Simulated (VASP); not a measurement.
# LuAgO2 (R-3m) in VASP: single point with r2SCAN

Aim: the single point of LuAgO2 with r2SCAN.

Program: VASP 6.6.1. These are calculated values, not measurements. Logs are shortened: lines on timing, memory, paths and dates and some standing lists are left out, and cuts for length are marked.

### Step 1. The cell of the first run

Symmetry: R-3m, No. 166, trigonal system. The conventional cell has a = 3.374 Å, b = 3.374 Å, c = 18.590 Å, α = 90.00°, β = 90.00°, γ = 120.00°. Within 2.9 Å of Lu (site symmetry -3m) lie 6 O at 2.20 Å. Within 2.7 Å of Ag (site symmetry -3m) lie 2 O at 2.07 Å. Within 2.7 Å of O (site symmetry 3m) lie 1 Ag at 2.07 Å and 3 Lu at 2.20 Å.

### Step 2. Single point, r2SCAN

POSCAR reads:

```
LuAgO2
1.0
    1.6868021420      0.9738756708      6.1966309500
   -1.6868021420      0.9738756708      6.1966309500
    0.0000000000     -1.9477513415      6.1966309500
Lu Ag O
1 1 2
Direct
    0.5000000000      0.5000000000      0.5000000000
    0.0000000000      0.0000000000      0.0000000000
    0.8888997400      0.8888997400      0.8888997400
    0.1111002600      0.1111002600      0.1111002600
```

INCAR.step1 reads:

```
PREC = Accurate ; ENCUT = 520
ISMEAR = -1 ; SIGMA = 0.02
LREAL = F ; LASPH = T
NELM = 100 ; NBANDS = 32
GGA = PE ; ALGO = Normal
EDIFF = 1E-4 ; LWAVE = T
LCHARG = F
```

INCAR.step2 reads:

```
PREC = Accurate ; ENCUT = 520
EDIFF = 1E-6 ; ISMEAR = -1
SIGMA = 0.02 ; LREAL = F
LASPH = T ; NELM = 100
ALGO = Normal ; ISIF = 2
LWAVE = F ; LCHARG = F
METAGGA = R2SCAN ; LMIXTAU = T
NBANDS = 32 ; ISTART = 1
```

KPOINTS reads:

```
Automatic mesh
0
Gamma
  9 9 9
```

Potentials or basis: VASP PAW PBE potentials, release 64 (Lu, Ag, O).

The run is started by

```
$ cat potpaw_PBE.64/Lu/POTCAR potpaw_PBE.64/Ag/POTCAR potpaw_PBE.64/O/POTCAR > POTCAR
$ cp INCAR.step1 INCAR
$ mpirun -np 1 vasp_std > vasp.out
$ cp INCAR.step2 INCAR
$ mpirun -np 1 vasp_std > vasp.out
```

OUTCAR:

```text
PREC = Accurate
   ENCUT = 520
   EDIFF = 1E-6
   ISMEAR = -1
   LREAL = F
   LASPH = T
   NELM = 100
   ISIF = 2
   METAGGA = R2SCAN
   ISTART = 1

 ion  position               nearest neighbor table
   1  0.500  0.500  0.500-   4 2.20   4 2.20   3 2.20   3 2.20   4 2.20   3 2.20   2 3.66   2 3.66
                             2 3.66   2 3.66   2 3.66   2 3.66
   2  0.000  0.000  0.000-   3 2.07   4 2.07   1 3.66   1 3.66   1 3.66   1 3.66   1 3.66   1 3.66

   3  0.889  0.889  0.889-   2 2.07   1 2.20   1 2.20   1 2.20
   4  0.111  0.111  0.111-   2 2.07   1 2.20   1 2.20   1 2.20

  LATTYP: Found a trigonal (rhomboedric) cell.
 ALAT       =     6.4955346523
 COS(alpha) =     0.8651259262

  Lattice vectors:

 A1 = (   1.6868021420,   0.9738756708,   6.1966309500)
 A2 = (  -1.6868021420,   0.9738756708,   6.1966309500)
 A3 = (   0.0000000000,  -1.9477513415,   6.1966309500)

Analysis of symmetry for initial positions (statically):
=====================================================================
 Subroutine PRICEL returns:
 Original cell was already a primitive cell.

 Routine SETGRP: Setting up the symmetry group for a
 trigonal (rhombohedral) supercell.

 Subroutine GETGRP returns: Found 12 space group operations
 (whereof 12 operations were pure point group operations)
 out of a pool of 12 trial point group operations.

The static configuration has the point symmetry D_3d.

Analysis of symmetry for dynamics (positions and initial velocities):
=====================================================================
 Subroutine PRICEL returns:
 Original cell was already a primitive cell.

 Routine SETGRP: Setting up the symmetry group for a
 trigonal (rhombohedral) supercell.

 Subroutine GETGRP returns: Found 12 space group operations
 (whereof 12 operations were pure point group operations)
 out of a pool of 12 trial point group operations.

The dynamic configuration has the point symmetry D_3d.

 Subroutine INISYM returns: Found 12 space group operations
 (whereof 12 operations are pure point group operations),
 and found     1 'primitive' translations

----------------------------------------------------------------------------------------

                                     Primitive cell

  volume of cell :      61.0766

  direct lattice vectors                    reciprocal lattice vectors
     1.686802142  0.973875671  6.196630950     0.296418879  0.171137520  0.053792672
    -1.686802142  0.973875671  6.196630950    -0.296418879  0.171137520  0.053792672
     0.000000000 -1.947751342  6.196630950     0.000000000 -0.342275039  0.053792672

  length of vectors
     6.495534652  6.495534652  6.495534652     0.346476340  0.346476340  0.346476340

  position of ions in fractional coordinates (direct lattice)
     0.500000000  0.500000000  0.500000000
     0.000000000  0.000000000  0.000000000
     0.888899740  0.888899740  0.888899740
     0.111100260  0.111100260  0.111100260

  ion indices of the primitive-cell ions
   primitive index   ion index
                 1           1
                 2           2
                 3           3
                 4           4

----------------------------------------------------------------------------------------

 KPOINTS: Automatic mesh

Automatic generation of k-mesh.
 Grid dimensions read from file:
 generate k-points for:    9    9    9

 Generating k-lattice:

  Cartesian coordinates                     Fractional coordinates (reciprocal lattice)
     0.032935431  0.019015280  0.005976964     0.111111111  0.000000000  0.000000000
    -0.032935431  0.019015280  0.005976964     0.000000000  0.111111111  0.000000000
     0.000000000 -0.038030560  0.005976964     0.000000000  0.000000000  0.111111111

  Length of vectors
     0.038497371  0.038497371  0.038497371

  Shift w.r.t. Gamma in fractional coordinates (k-lattice)
     0.000000000  0.000000000  0.000000000

 Subroutine IBZKPT returns following result:
 ===========================================

 Found     85 irreducible k-points:

 Following reciprocal coordinates:
            Coordinates               Weight
  0.000000  0.000000  0.000000      1.000000
  0.111111  0.000000 -0.000000      6.000000
  0.222222  0.000000  0.000000      6.000000
  0.333333  0.000000 -0.000000      6.000000
  0.444444  0.000000  0.000000      6.000000
  0.111111  0.111111 -0.000000      6.000000
[... 16 lines left out ...]
 -0.333333  0.333333  0.000000      6.000000
  0.444444  0.444444  0.000000      6.000000
 [... further k-points ...]
   k-points           NKPTS =     85   k-points in BZ     NKDIM =     85   number of bands    NBANDS=     32
   number of dos      NEDOS =    301   number of ions     NIONS =      4
   total plane-waves  NPLWV = 110592
   dimension x,y,z NGX =    48 NGY =   48 NGZ =   48
   dimension x,y,z NGXF=    96 NGYF=   96 NGZF=   96
   ions per type =               1   1   2
   NGX,Y,Z   is equivalent  to a cutoff of  12.29, 12.29, 12.29 a.u.
   NGXF,Y,Z  is equivalent  to a cutoff of  24.57, 24.57, 24.57 a.u.
 SYSTEM =  unknown system
   PREC   = accura    normal or accurate (medium, high low for compatibility)
   ISTART =      1    job   : 0-new  1-cont  2-samecut
   ICHARG =      0    charge: 1-file 2-atom 10-const
   ISPIN  =      1    spin polarized calculation?
   LNONCOLLINEAR =      F non collinear calculations
   LSORBIT =      F    spin-orbit coupling
   LASPH  =      T    aspherical Exc in radial PAW
   ENCUT  =  520.0 eV  38.22 Ry    6.18 a.u.  12.08 12.08 12.08*2*pi/ulx,y,z
   NELM   =    100;   NELMIN=  2; NELMDL=  0     # of ELM steps
   EDIFF  = 0.1E-05   stopping-criterion for ELM
   LREAL  =      F    real-space projection
   EDIFFG = 0.1E-04   stopping-criterion for IOM
   NSW    =      0    number of steps for IOM
   IBRION =     -1    ionic relax: 0-MD 1-quasi-New 2-CG
   NFREE  =      0    steps in history (QN), initial steepest desc. (CG)
   ISIF   =      2    stress and relaxation
   ISYM   =      2    0-nonsym 1-usesym 2-fastsym
   POTIM  = 0.5000    time-step for ionic-motion
   TEBEG  =    0.0;   TEEND  =   0.0 temperature during run
   PSTRESS=    0.0 pullay stress
   NELECT =      48.0000    total number of electrons
   NUPDOWN=      -1.0000    fix difference up-down
   EMIN   =  10.00;   EMAX   =-10.00  energy-range for DOS
   EFERMI =   0.00;   METHOD = LEGACY
   ISMEAR =    -1;   SIGMA  =   0.02  broadening in eV -4-tet -1-fermi 0-gaus
   EFERMI_NEDOS =   21; number of points for ismear=-14 and -15
   IALGO  =     38    algorithm
   IMIX   =      4    mixing-type and parameters
     AMIX     =   0.40;   BMIX     =  1.00
     AMIX_MAG =   1.60;   BMIX_MAG =  1.00
  volume/ion in A,a.u.               =      15.27       103.04
  Fermi-wavevector in a.u.,A,eV,Ry     =   1.510766  2.854933 31.054106  2.282412
  Thomas-Fermi vector in A             =   2.620912
   LORBIT       =      0    0 simple, 1 ext, 2 COOP (PROOUT), +10 PAW based schemes
   METAGGA = R2SCAN    functional components
   LHFCALC =     F    Hartree Fock is set to
   AEXX    =    0.0000 exact exchange contribution
   IVDW    =     0    specifies the selected vdW correction
   LEPSILON=     F    determine dielectric tensor
   LRPA    =     F    only Hartree local field effects (RPA)
 non-spin polarized calculation
  energy-cutoff  :      520.00
  volume of cell :       61.08
 maximum number of plane-waves:      1667
   NGX = 25   NGY = 25   NGZ = 25

 number of electron      48.0000007 magnetization

 Free energy of the ion-electron system (eV)
  ---------------------------------------------------
  ext. energy  EPLUGINS =         0.00000000
  ---------------------------------------------------
  free energy    TOTEN  =       -81.26330893 eV

  energy without entropy =      -81.26330893  energy(sigma->0) =      -81.26330893

 E-fermi :   2.9109     XC(G=0): -11.6490

 val. band max:        2.3300661910   @ k =  -0.4444   0.1111   0.0000
 cond. band min:       4.8522827318   @ k =   0.0000   0.0000   0.0000
 fundamental gap:      2.5222165409
 Fermi energy:         2.9108661282

 k-point     1 :       0.0000    0.0000    0.0000
  band No.  band energies     occupation
      1     -52.7932      2.00000
      2     -23.2828      2.00000
      3     -22.6685      2.00000
      4     -22.6685      2.00000
      5     -16.3801      2.00000
      6     -14.9557      2.00000
[... 24 lines left out ...]
     31      13.7164      0.00000
     32      13.7164      0.00000

 k-point     2 :       0.1111    0.0000   -0.0000
  band No.  band energies     occupation
      1     -52.7891      2.00000
      2     -23.2514      2.00000
      3     -22.7994      2.00000
      4     -22.6865      2.00000
      5     -16.2095      2.00000
      6     -15.0426      2.00000
[... 24 lines left out ...]
     31      13.7353      0.00000
     32      13.8088      0.00000

 k-point     3 :       0.2222    0.0000    0.0000
  band No.  band energies     occupation
      1     -52.7785      2.00000
      2     -23.1891      2.00000
      3     -23.0847      2.00000
      4     -22.7316      2.00000
      5     -15.8284      2.00000
      6     -15.2347      2.00000
[... 24 lines left out ...]
     31      13.8256      0.00000
     32      14.0250      0.00000

 k-point     4 :       0.3333    0.0000   -0.0000
  band No.  band energies     occupation
      1     -52.7664      2.00000
      2     -23.4320      2.00000
      3     -23.0551      2.00000
      4     -22.7823      2.00000
      5     -15.6860      2.00000
      6     -15.1925      2.00000
[... 24 lines left out ...]
     31      13.9773      0.00000
     32      14.0696      0.00000

 k-point     5 :       0.4444    0.0000    0.0000
  band No.  band energies     occupation
      1     -52.7585      2.00000
      2     -23.6186      2.00000
      3     -22.9889      2.00000
      4     -22.8151      2.00000
      5     -15.8051      2.00000
      6     -14.9657      2.00000
[... 584 lines left out ...]
     31      13.1890      0.00000
     32      13.7622      0.00000

 k-point    22 :      -0.4444    0.3333    0.0000
  band No.  band energies     occupation
      1     -52.7550      2.00000
      2     -23.4757      2.00000
      3     -23.0932      2.00000
      4     -22.9647      2.00000
      5     -15.6249      2.00000
      6     -15.0447      2.00000
[... 24 lines left out ...]
     31      12.7817      0.00000
     32      13.8550      0.00000

 k-point    23 :      -0.3333    0.3333    0.0000
  band No.  band energies     occupation
      1     -52.7529      2.00000
      2     -23.3172      2.00000
      3     -23.3152      2.00000
      4     -22.9575      2.00000
      5     -15.3952      2.00000
      6     -15.2367      2.00000
[... 24 lines left out ...]
     31      13.1942      0.00000
     32      13.8566      0.00000

 k-point    24 :       0.4444    0.4444    0.0000
  band No.  band energies     occupation
      1     -52.7585      2.00000
      2     -23.6156      2.00000
      3     -22.9888      2.00000
      4     -22.8151      2.00000
      5     -15.9505      2.00000
      6     -14.7987      2.00000
[... 24 lines left out ...]
     31      13.5432      0.00000
     32      14.1509      0.00000

 [... further k-points ...]
[... 5 lines left out ...]
  --------------------------------------------------------------------------------------
  -------------------------------------------------------------------------------------
  Total        1.6908885      1.6908885      1.1436768      0.0000000      0.0000000      0.0000000
  in kB       44.3558610     44.3558610     30.0012494      0.0000000      0.0000000      0.0000000
  external PRESSURE =      39.5709905 kB  Pullay stress =       0.0000000 kB

 VOLUME and BASIS-vectors are now :
 -----------------------------------------------------------------------------
  energy-cutoff  :      520.00
  volume of cell :       61.08
      direct lattice vectors                 reciprocal lattice vectors
     1.686802142  0.973875671  6.196630950     0.296418879  0.171137520  0.053792672
    -1.686802142  0.973875671  6.196630950    -0.296418879  0.171137520  0.053792672
     0.000000000 -1.947751342  6.196630950     0.000000000 -0.342275039  0.053792672

 POSITION                                       TOTAL-FORCE (eV/Angst)
 -----------------------------------------------------------------------------------
      0.00000      0.00000      9.29495         0.000000      0.000000      0.000000
      0.00000      0.00000      0.00000        -0.000000      0.000000      0.000000
      0.00000      0.00000     16.52455        -0.000000      0.000000      0.448747
      0.00000      0.00000      2.06534        -0.000000     -0.000000     -0.448747
 -----------------------------------------------------------------------------------
    total drift:                               -0.000000     -0.000000      0.000000

  FREE ENERGIE OF THE ION-ELECTRON SYSTEM (eV)
  ---------------------------------------------------
  free  energy   TOTEN  =       -81.2633089317 eV

  energy  without entropy=      -81.2633089317  energy(sigma->0) =      -81.26330893
```

Run time: 13 min. Hardware: 1 thread of Intel Xeon 6975P-C (Granite Rapids), shared host; peak memory 0.5 GiB.

What came out:

```yaml
Free_energy: -81.2633 eV
Pressure: 4.0 GPa
Largest_force: 0.449 eV/Å
Band_gap_on_the_k_mesh: 2.52 eV, indirect (least direct gap 3.24 eV)
```

Forces in eV/Å, atoms in the order of the input:
```
Lu   0.000  0.000  0.000
Ag   0.000  0.000  0.000
O    0.000  0.000  0.449
O    0.000  0.000 -0.449
```

Caveat: the PAW data sets were made with another functional, which shifts forces and pressure a little; spin-orbit coupling is left out, which moves the levels of the heavy elements.
